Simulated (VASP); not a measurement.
A run of VASP 6.6.1 is set up as follows.

The input INCAR:

```
SYSTEM = YPb3
  PREC = Accurate
  ENCUT = 520
  EDIFF = 1E-6
  ISMEAR = -1
  SIGMA = 0.08
  LREAL = .FALSE.
  LASPH = .TRUE.
  NELM = 60
  ALGO = Normal
  ISIF = 2
  LWAVE = .FALSE.
  LCHARG = .FALSE.
  GGA = PS
  NBANDS = 34
```

The input KPOINTS:

```
regular mesh
0
G
  8 8 8
  0 0 0
```

POSCAR

```
YPb3
1.0
    4.9194600000      0.0000000000      0.0000000000
    0.0000000000      4.9194600000      0.0000000000
    0.0000000000      0.0000000000      4.8230000000
Y Pb
1 3
Direct
    0.0000000000      0.0000000000      0.0000000000
    0.0000000000      0.5000000000      0.5000000000
    0.5000000000      0.0000000000      0.5000000000
    0.5000000000      0.5000000000      0.0000000000
```

Potentials or basis: VASP PAW PBE potentials, release 64 (Y_sv, Pb_d).

Run with:

```sh
$ cat potpaw_PBE.64/Y_sv/POTCAR potpaw_PBE.64/Pb_d/POTCAR > POTCAR
$ mpirun -np 1 vasp_std > vasp.out
```

Q: What does it give for the band gap on the k mesh?

A: Zero (an odd number of electrons rules out a gap without spin polarisation).

Q: Predict the pressure.

A: -2.5 GPa.

Stress tensor (GPa, compression positive):
```
-2.61  0.00  0.00
 0.00 -2.61  0.00
 0.00  0.00 -2.40
```

Caveat: the cell differs from its parent crystal (equal xx and yy strain of +2 %); the PAW data sets were made with another functional, which shifts forces and pressure a little; spin-orbit coupling is left out, which moves the levels of the heavy elements.

Cost: the PBEsol single point behind this (4 atoms in its input) needed 3.5 min of wall time on one MPI rank of Intel Xeon 6975P-C (Granite Rapids). The host was shared, so the time is rough.
